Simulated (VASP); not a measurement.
# Si in VASP: notebook

Si is run at these levels: PBE+D3(BJ); tasks: single point.

All numbers are computed with VASP 6.6.1; they aren't measurements. Logs are shortened: lines on timing, memory, paths and dates and some standing lists are left out, and cuts for length are marked.

**1. The cell of the first run**

Symmetry: Cmcm, No. 63, orthorhombic system. Conventional cell: a = 2.666 Å, b = 4.617 Å, c = 4.506 Å, α = 90.00°, β = 90.00°, γ = 90.00°. Si (site symmetry m2m) has 12 Si at 2.66 to 2.91 Å within 3.5 Å.

**2. Single point, PBE+D3(BJ) (atom 1 (Si) moved by (+0.000, -0.300) A along x and y)**

The input, INCAR:

```
SYSTEM = Si
  PREC = Accurate
  ENCUT = 520
  EDIFF = 1E-6
  ISMEAR = 0
  SIGMA = 0.15
  LREAL = .FALSE.
  LASPH = .TRUE.
  NELM = 100
  ALGO = Normal
  ISIF = 2
  LWAVE = .FALSE.
  LCHARG = .TRUE.
  GGA = PE
  IVDW = 12
  LELF = .TRUE.
  LVHAR = .TRUE.
  NBANDS = 11
```

The input, KPOINTS:

```
regular mesh
0
G
  21 21 10
  0 0 0
```

The input, POSCAR:

```
Si
1.0
    2.6655775094      0.0000000000      0.0000000000
   -1.3327887547      2.3084578389      0.0000000000
    0.0000000000      0.0000000000      4.5062692700
Si
2
Direct
    0.2683548886      0.5367097773      0.2500000000
    0.6666666667      0.3333333333      0.7500000000
```

Potentials or basis: VASP PAW PBE potentials, release 64 (Si).

Command:

```
cat potpaw_PBE.64/Si/POTCAR > POTCAR
mpirun -np 1 vasp_std > vasp.out
```

OUTCAR:

```text
SYSTEM = Si
   PREC = Accurate
   ENCUT = 520
   EDIFF = 1E-6
   ISMEAR = 0
   LREAL = .FALSE.
   LASPH = .TRUE.
   NELM = 100
   ISIF = 2
   GGA = PE
   IVDW = 12
 IVDW          = 12

 ion  position               nearest neighbor table
   1  0.268  0.537  0.250-   2 2.66   2 2.66   2 2.66   2 2.66   2 2.91   2 2.91
   2  0.667  0.333  0.750-   1 2.66   1 2.66   1 2.66   1 2.66   1 2.91   1 2.91

  LATTYP: Found a hexagonal cell.
 ALAT       =     2.6655775094
 C/A-ratio  =     1.6905414508

  Lattice vectors:

 A1 = (   2.6655775094,   0.0000000000,   0.0000000000)
 A2 = (  -1.3327887547,   2.3084578389,   0.0000000000)
 A3 = (   0.0000000000,   0.0000000000,   4.5062692700)

Analysis of symmetry for initial positions (statically):
=====================================================================
 Subroutine PRICEL returns:
 Original cell was already a primitive cell.

 Routine SETGRP: Setting up the symmetry group for a
 hexagonal supercell.

 Subroutine GETGRP returns: Found  8 space group operations
 (whereof  2 operations were pure point group operations)
 out of a pool of 24 trial point group operations.

The static configuration has the point symmetry C_1h.
 The point group associated with its full space group is D_2h.

Analysis of symmetry for dynamics (positions and initial velocities):
=====================================================================
 Subroutine PRICEL returns:
 Original cell was already a primitive cell.

 Routine SETGRP: Setting up the symmetry group for a
 hexagonal supercell.

 Subroutine GETGRP returns: Found  8 space group operations
 (whereof  2 operations were pure point group operations)
 out of a pool of 24 trial point group operations.

The dynamic configuration has the point symmetry C_1h.
 The point group associated with its full space group is D_2h.

 Subroutine INISYM returns: Found  8 space group operations
 (whereof  2 operations are pure point group operations),
 and found     1 'primitive' translations

----------------------------------------------------------------------------------------

                                     Primitive cell

  volume of cell :      27.7288

  direct lattice vectors                    reciprocal lattice vectors
     2.665577509  0.000000000  0.000000000     0.375153225  0.216594816  0.000000000
    -1.332788755  2.308457839  0.000000000     0.000000000  0.433189631  0.000000000
     0.000000000  0.000000000  4.506269270     0.000000000  0.000000000  0.221913059

  length of vectors
     2.665577509  2.665577509  4.506269270     0.433189631  0.433189631  0.221913059

  position of ions in fractional coordinates (direct lattice)
     0.268354889  0.536709777  0.250000000
     0.666666667  0.333333333  0.750000000

  ion indices of the primitive-cell ions
   primitive index   ion index
                 1           1
                 2           2

----------------------------------------------------------------------------------------

 KPOINTS: regular mesh

Automatic generation of k-mesh.
 Grid dimensions read from file:
 generate k-points for:   21   21   10

 Generating k-lattice:

  Cartesian coordinates                     Fractional coordinates (reciprocal lattice)
     0.017864439  0.010314039  0.000000000     0.047619048  0.000000000  0.000000000
     0.000000000  0.020628078  0.000000000     0.000000000  0.047619048  0.000000000
     0.000000000  0.000000000  0.022191306     0.000000000  0.000000000  0.100000000

  Length of vectors
     0.020628078  0.020628078  0.022191306

  Shift w.r.t. Gamma in fractional coordinates (k-lattice)
     0.000000000  0.000000000  0.000000000

 Subroutine IBZKPT returns following result:
 ===========================================

 Found    726 irreducible k-points:

 Following reciprocal coordinates:
            Coordinates               Weight
  0.000000  0.000000  0.000000      1.000000
  0.047619 -0.000000  0.000000      4.000000
  0.000000  0.047619  0.000000      2.000000
  0.095238  0.000000  0.000000      4.000000
  0.000000  0.095238  0.000000      2.000000
  0.142857 -0.000000  0.000000      4.000000
[... 16 lines left out ...]
 -0.095238  0.047619  0.000000      2.000000
  0.095238  0.047619  0.000000      4.000000
 [... further k-points ...]
   k-points           NKPTS =    726   k-points in BZ     NKDIM =    726   number of bands    NBANDS=     11
   number of dos      NEDOS =    301   number of ions     NIONS =      2
   total plane-waves  NPLWV =  14400
   dimension x,y,z NGX =    20 NGY =   20 NGZ =   36
   dimension x,y,z NGXF=    40 NGYF=   40 NGZF=   72
   ions per type =               2
   NGX,Y,Z   is equivalent  to a cutoff of  12.47, 12.47, 13.28 a.u.
   NGXF,Y,Z  is equivalent  to a cutoff of  24.95, 24.95, 26.56 a.u.
 SYSTEM =  Si
   PREC   = accura    normal or accurate (medium, high low for compatibility)
   ISTART =      0    job   : 0-new  1-cont  2-samecut
   ICHARG =      2    charge: 1-file 2-atom 10-const
   ISPIN  =      1    spin polarized calculation?
   LNONCOLLINEAR =      F non collinear calculations
   LSORBIT =      F    spin-orbit coupling
   LASPH  =      T    aspherical Exc in radial PAW
   ENCUT  =  520.0 eV  38.22 Ry    6.18 a.u.   4.96  4.96  8.38*2*pi/ulx,y,z
   NELM   =    100;   NELMIN=  2; NELMDL= -5     # of ELM steps
   EDIFF  = 0.1E-05   stopping-criterion for ELM
   LREAL  =      F    real-space projection
   EDIFFG = 0.1E-04   stopping-criterion for IOM
   NSW    =      0    number of steps for IOM
   IBRION =     -1    ionic relax: 0-MD 1-quasi-New 2-CG
   NFREE  =      0    steps in history (QN), initial steepest desc. (CG)
   ISIF   =      2    stress and relaxation
   ISYM   =      2    0-nonsym 1-usesym 2-fastsym
   POTIM  = 0.5000    time-step for ionic-motion
   TEBEG  =    0.0;   TEEND  =   0.0 temperature during run
   PSTRESS=    0.0 pullay stress
   NELECT =       8.0000    total number of electrons
   NUPDOWN=      -1.0000    fix difference up-down
   EMIN   =  10.00;   EMAX   =-10.00  energy-range for DOS
   EFERMI =   0.00;   METHOD = LEGACY
   ISMEAR =     0;   SIGMA  =   0.15  broadening in eV -4-tet -1-fermi 0-gaus
   EFERMI_NEDOS =   21; number of points for ismear=-14 and -15
   IALGO  =     38    algorithm
   IMIX   =      4    mixing-type and parameters
     AMIX     =   0.40;   BMIX     =  1.00
     AMIX_MAG =   1.60;   BMIX_MAG =  1.00
  volume/ion in A,a.u.               =      13.86        93.56
  Fermi-wavevector in a.u.,A,eV,Ry     =   1.081753  2.044216 15.921389  1.170189
  Thomas-Fermi vector in A             =   2.217777
   LORBIT       =      0    0 simple, 1 ext, 2 COOP (PROOUT), +10 PAW based schemes
   GGA     = PE    functional components
   LHFCALC =     F    Hartree Fock is set to
   AEXX    =    0.0000 exact exchange contribution
   IVDW    =    12    specifies the selected vdW correction
   LEPSILON=     F    determine dielectric tensor
   LRPA    =     F    only Hartree local field effects (RPA)
 non-spin polarized calculation
 Gauss-broadening in eV      SIGMA  =   0.15
  energy-cutoff  :      520.00
  volume of cell :       27.73
 maximum number of plane-waves:       771
   NGX =  9   NGY =  9   NGZ = 17

 number of electron       8.0000001 magnetization

 Free energy of the ion-electron system (eV)
  ---------------------------------------------------
  ext. energy  EPLUGINS =         0.00000000
  ---------------------------------------------------
  free energy    TOTEN  =        -9.84166879 eV

  energy without entropy =       -9.83220035  energy(sigma->0) =       -9.83693457

 E-fermi :  10.7088     XC(G=0): -11.3649

 val. band max:       10.7024987112   @ k =  -0.1429  -0.4762   0.2000
 cond. band min:      10.7117874840   @ k =  -0.1905  -0.4762   0.5000
 fundamental gap:      0.0092887728
 Fermi energy:        10.7088067684

 k-point     1 :       0.0000    0.0000    0.0000
  band No.  band energies     occupation
      1      -4.1194      2.00000
      2       2.5059      2.00000
      3       3.3502      2.00000
      4      19.4640      0.00000
      5      20.1926      0.00000
      6      20.7352      0.00000
      7      21.4945      0.00000
      8      21.6763      0.00000
      9      21.8888      0.00000
     10      23.1242      0.00000
     11      24.7263      0.00000

 k-point     2 :       0.0476   -0.0000    0.0000
  band No.  band energies     occupation
      1      -4.0575      2.00000
      2       2.5670      2.00000
      3       3.4087      2.00000
      4      18.5779      0.00000
      5      19.4661      0.00000
      6      20.6483      0.00000
      7      21.5480      0.00000
      8      21.6417      0.00000
      9      22.7231      0.00000
     10      23.5822      0.00000
     11      23.7031      0.00000

 k-point     3 :       0.0000    0.0476    0.0000
  band No.  band energies     occupation
      1      -4.0577      2.00000
      2       2.5670      2.00000
      3       3.4080      2.00000
      4      18.7597      0.00000
      5      19.0157      0.00000
      6      21.0562      0.00000
      7      21.6839      0.00000
      8      22.0178      0.00000
      9      22.2363      0.00000
     10      23.0368      0.00000
     11      24.1898      0.00000
[... 267 lines left out ...]
 k-point    23 :      -0.0952    0.0476    0.0000
  band No.  band energies     occupation
      1      -3.9335      2.00000
      2       2.6889      2.00000
      3       3.5264      2.00000
      4      17.4425      0.00000
      5      18.4753      0.00000
      6      20.9184      0.00000
      7      21.0847      0.00000
      8      21.4818      0.00000
      9      22.7610      0.00000
     10      23.7093      0.00000
     11      23.8945      0.00000

 k-point    24 :       0.0952    0.0476    0.0000
  band No.  band energies     occupation
      1      -3.6870      2.00000
      2       2.9324      2.00000
      3       3.7575      2.00000
      4      15.9470      0.00000
      5      16.9724      0.00000
      6      20.4193      0.00000
      7      21.2979      0.00000
      8      21.4350      0.00000
      9      22.6422      0.00000
     10      23.2172      0.00000
     11      23.3774      0.00000

 [... further k-points ...]

------------------------ aborting loop because EDIFF is reached ----------------------------------------

 Edisp (eV)   -0.89580

 E8    (eV) :    -0.3663

  FORCE on cell =-STRESS in cart. coord.  units (eV):
  Direction    XX          YY          ZZ          XY          YZ          ZX
  --------------------------------------------------------------------------------------
  -------------------------------------------------------------------------------------
  Total      -0.45303    -0.36215    -0.10111     0.00000    -0.00000     0.00000
  in kB     -26.17648   -20.92514    -5.84212     0.00000    -0.00000     0.00000
  external pressure =      -17.65 kB  Pullay stress =        0.00 kB

 VOLUME and BASIS-vectors are now :
 -----------------------------------------------------------------------------
  energy-cutoff  :      520.00
  volume of cell :       27.73
      direct lattice vectors                 reciprocal lattice vectors
     2.665577509  0.000000000  0.000000000     0.375153225  0.216594816  0.000000000
    -1.332788755  2.308457839  0.000000000     0.000000000  0.433189631  0.000000000
     0.000000000  0.000000000  4.506269270     0.000000000  0.000000000  0.221913059

 POSITION                                       TOTAL-FORCE (eV/Angst)
 -----------------------------------------------------------------------------------
     -0.00000      1.23897      1.12657        -0.000000     -0.067577     -0.000000
      1.33279      0.76949      3.37970         0.000000      0.067577      0.000000
 -----------------------------------------------------------------------------------
    total drift:                               -0.000000     -0.000000      0.000000

  FREE ENERGIE OF THE ION-ELECTRON SYSTEM (eV)
  ---------------------------------------------------
  free  energy   TOTEN  =       -10.7374674080 eV

  energy  without entropy=      -10.7279989623  energy(sigma->0) =      -10.73273319
```

Wall time 2 min (1 thread of Intel Xeon Platinum 8259CL at 2.50GHz (Skylake/Cascade Lake), shared host); peak memory 0.29 GiB.

What came out:

| Item | Value |
| --- | --- |
| Free energy | -10.7375 eV |
| Pressure | -1.8 GPa |
| Largest force | 0.068 eV/Å |
| Band gap on the k mesh | zero (band 4 reaches 19.50 eV, above the bottom of band 5 at 7.01 eV) |
| Dispersion energy per atom | -0.448 eV |

Forces in eV/Å, atoms in the order of the input:
```
Si   0.000 -0.068  0.000
Si   0.000  0.068  0.000
```

Stress tensor (GPa, compression positive):
```
-2.62  0.00  0.00
 0.00 -2.09  0.00
 0.00  0.00 -0.58
```

Caveat: the cell differs from its parent crystal (atom 1 (Si) moved by (+0.000, -0.300) A along x and y); pairwise dispersion overbinds metals, which lowers pressure and volume.

**3. Single point, PBE+D3(BJ) (atom 1 (Si) moved by (-0.300, -0.150) A along x and y)**

The input, INCAR:

```
PREC = Accurate ; ENCUT = 520
EDIFF = 1E-6 ; ISMEAR = 0
SIGMA = 0.15 ; LREAL = F
LASPH = T ; NELM = 100
ALGO = Normal ; ISIF = 2
LWAVE = F ; LCHARG = T
GGA = PE ; IVDW = 12
LELF = T ; LVHAR = T
NBANDS = 11
```

The input, KPOINTS:

```
regular mesh
0
Gamma
  21 21 10
```

Changes to POSCAR since step 2:

```diff
@@ -8,3 +8,3 @@
 Direct
-    0.2683548886      0.5367097773      0.2500000000
+    0.1882981434      0.6016882220      0.2500000000
     0.6666666667      0.3333333333      0.7500000000
```

Potentials or basis: VASP PAW PBE potentials, release 64 (Si).

Command:

```
cat potpaw_PBE.64/Si/POTCAR > POTCAR
mpirun -np 1 vasp_std > vasp.out
```

OUTCAR:

```text
PREC = Accurate
   ENCUT = 520
   EDIFF = 1E-6
   ISMEAR = 0
   LREAL = F
   LASPH = T
   NELM = 100
   ISIF = 2
   GGA = PE
   IVDW = 12
 IVDW          = 12

 ion  position               nearest neighbor table
   1  0.188  0.602  0.250-   2 2.55   2 2.55   2 2.83   2 2.83   2 2.85   2 2.85
   2  0.667  0.333  0.750-   1 2.55   1 2.55   1 2.83   1 2.83   1 2.85   1 2.85

  LATTYP: Found a hexagonal cell.
 ALAT       =     2.6655775094
 C/A-ratio  =     1.6905414508

  Lattice vectors:

[... 526 lines left out ...]

 Edisp (eV)   -0.89594

 E8    (eV) :    -0.3663

  FORCE on cell =-STRESS in cart. coord.  units (eV):
  Direction    XX          YY          ZZ          XY          YZ          ZX
  --------------------------------------------------------------------------------------
  -------------------------------------------------------------------------------------
  Total      -0.34292    -0.32799     0.07377    -0.02013     0.00000     0.00000
  in kB     -19.81431   -18.95127     4.26264    -1.16303     0.00000     0.00000
  external pressure =      -11.50 kB  Pullay stress =        0.00 kB

 VOLUME and BASIS-vectors are now :
 -----------------------------------------------------------------------------
  energy-cutoff  :      520.00
  volume of cell :       27.73
      direct lattice vectors                 reciprocal lattice vectors
     2.665577509  0.000000000  0.000000000     0.375153225  0.216594816  0.000000000
    -1.332788755  2.308457839  0.000000000     0.000000000  0.433189631  0.000000000
     0.000000000  0.000000000  4.506269270     0.000000000  0.000000000  0.221913059

 POSITION                                       TOTAL-FORCE (eV/Angst)
 -----------------------------------------------------------------------------------
     -0.30000      1.38897      1.12657        -0.180955     -0.106195      0.000000
      1.33279      0.76949      3.37970         0.180955      0.106195      0.000000
 -----------------------------------------------------------------------------------
    total drift:                               -0.000000      0.000000     -0.000000

  FREE ENERGIE OF THE ION-ELECTRON SYSTEM (eV)
  ---------------------------------------------------
  free  energy   TOTEN  =       -10.7583642603 eV

  energy  without entropy=      -10.7492475990  energy(sigma->0) =      -10.75380593
```

stdout:

```text
POSCAR found type information on POSCAR Si
 POSCAR found :  1 types and       2 ions
 scaLAPACK will be used
 LDA part: xc-table for (Slater+PW92), standard interpolation
 POSCAR, INCAR and KPOINTS ok, starting setup
 FFT: planning ... GRIDC
 FFT: planning ... GRID_SOFT
 FFT: planning ... GRID
 WAVECAR not read
 entering main loop
```

It took 4.7 min on 1 thread of Intel Xeon Platinum 8259CL at 2.50GHz (Skylake/Cascade Lake), shared host; peak memory 0.41 GiB.

Results:

| Item | Value |
| --- | --- |
| Free energy | -10.7584 eV |
| Pressure | -1.2 GPa |
| Largest force | 0.210 eV/Å |
| Band gap on the k mesh | zero (band 4 reaches 19.38 eV, above the bottom of band 5 at 7.00 eV) |
| Dispersion energy per atom | -0.448 eV |

Forces in eV/Å, atoms in the order of the input:
```
Si  -0.181 -0.106  0.000
Si   0.181  0.106  0.000
```

Caveat: the cell differs from its parent crystal (atom 1 (Si) moved by (-0.300, -0.150) A along x and y); pairwise dispersion overbinds metals, which lowers pressure and volume.
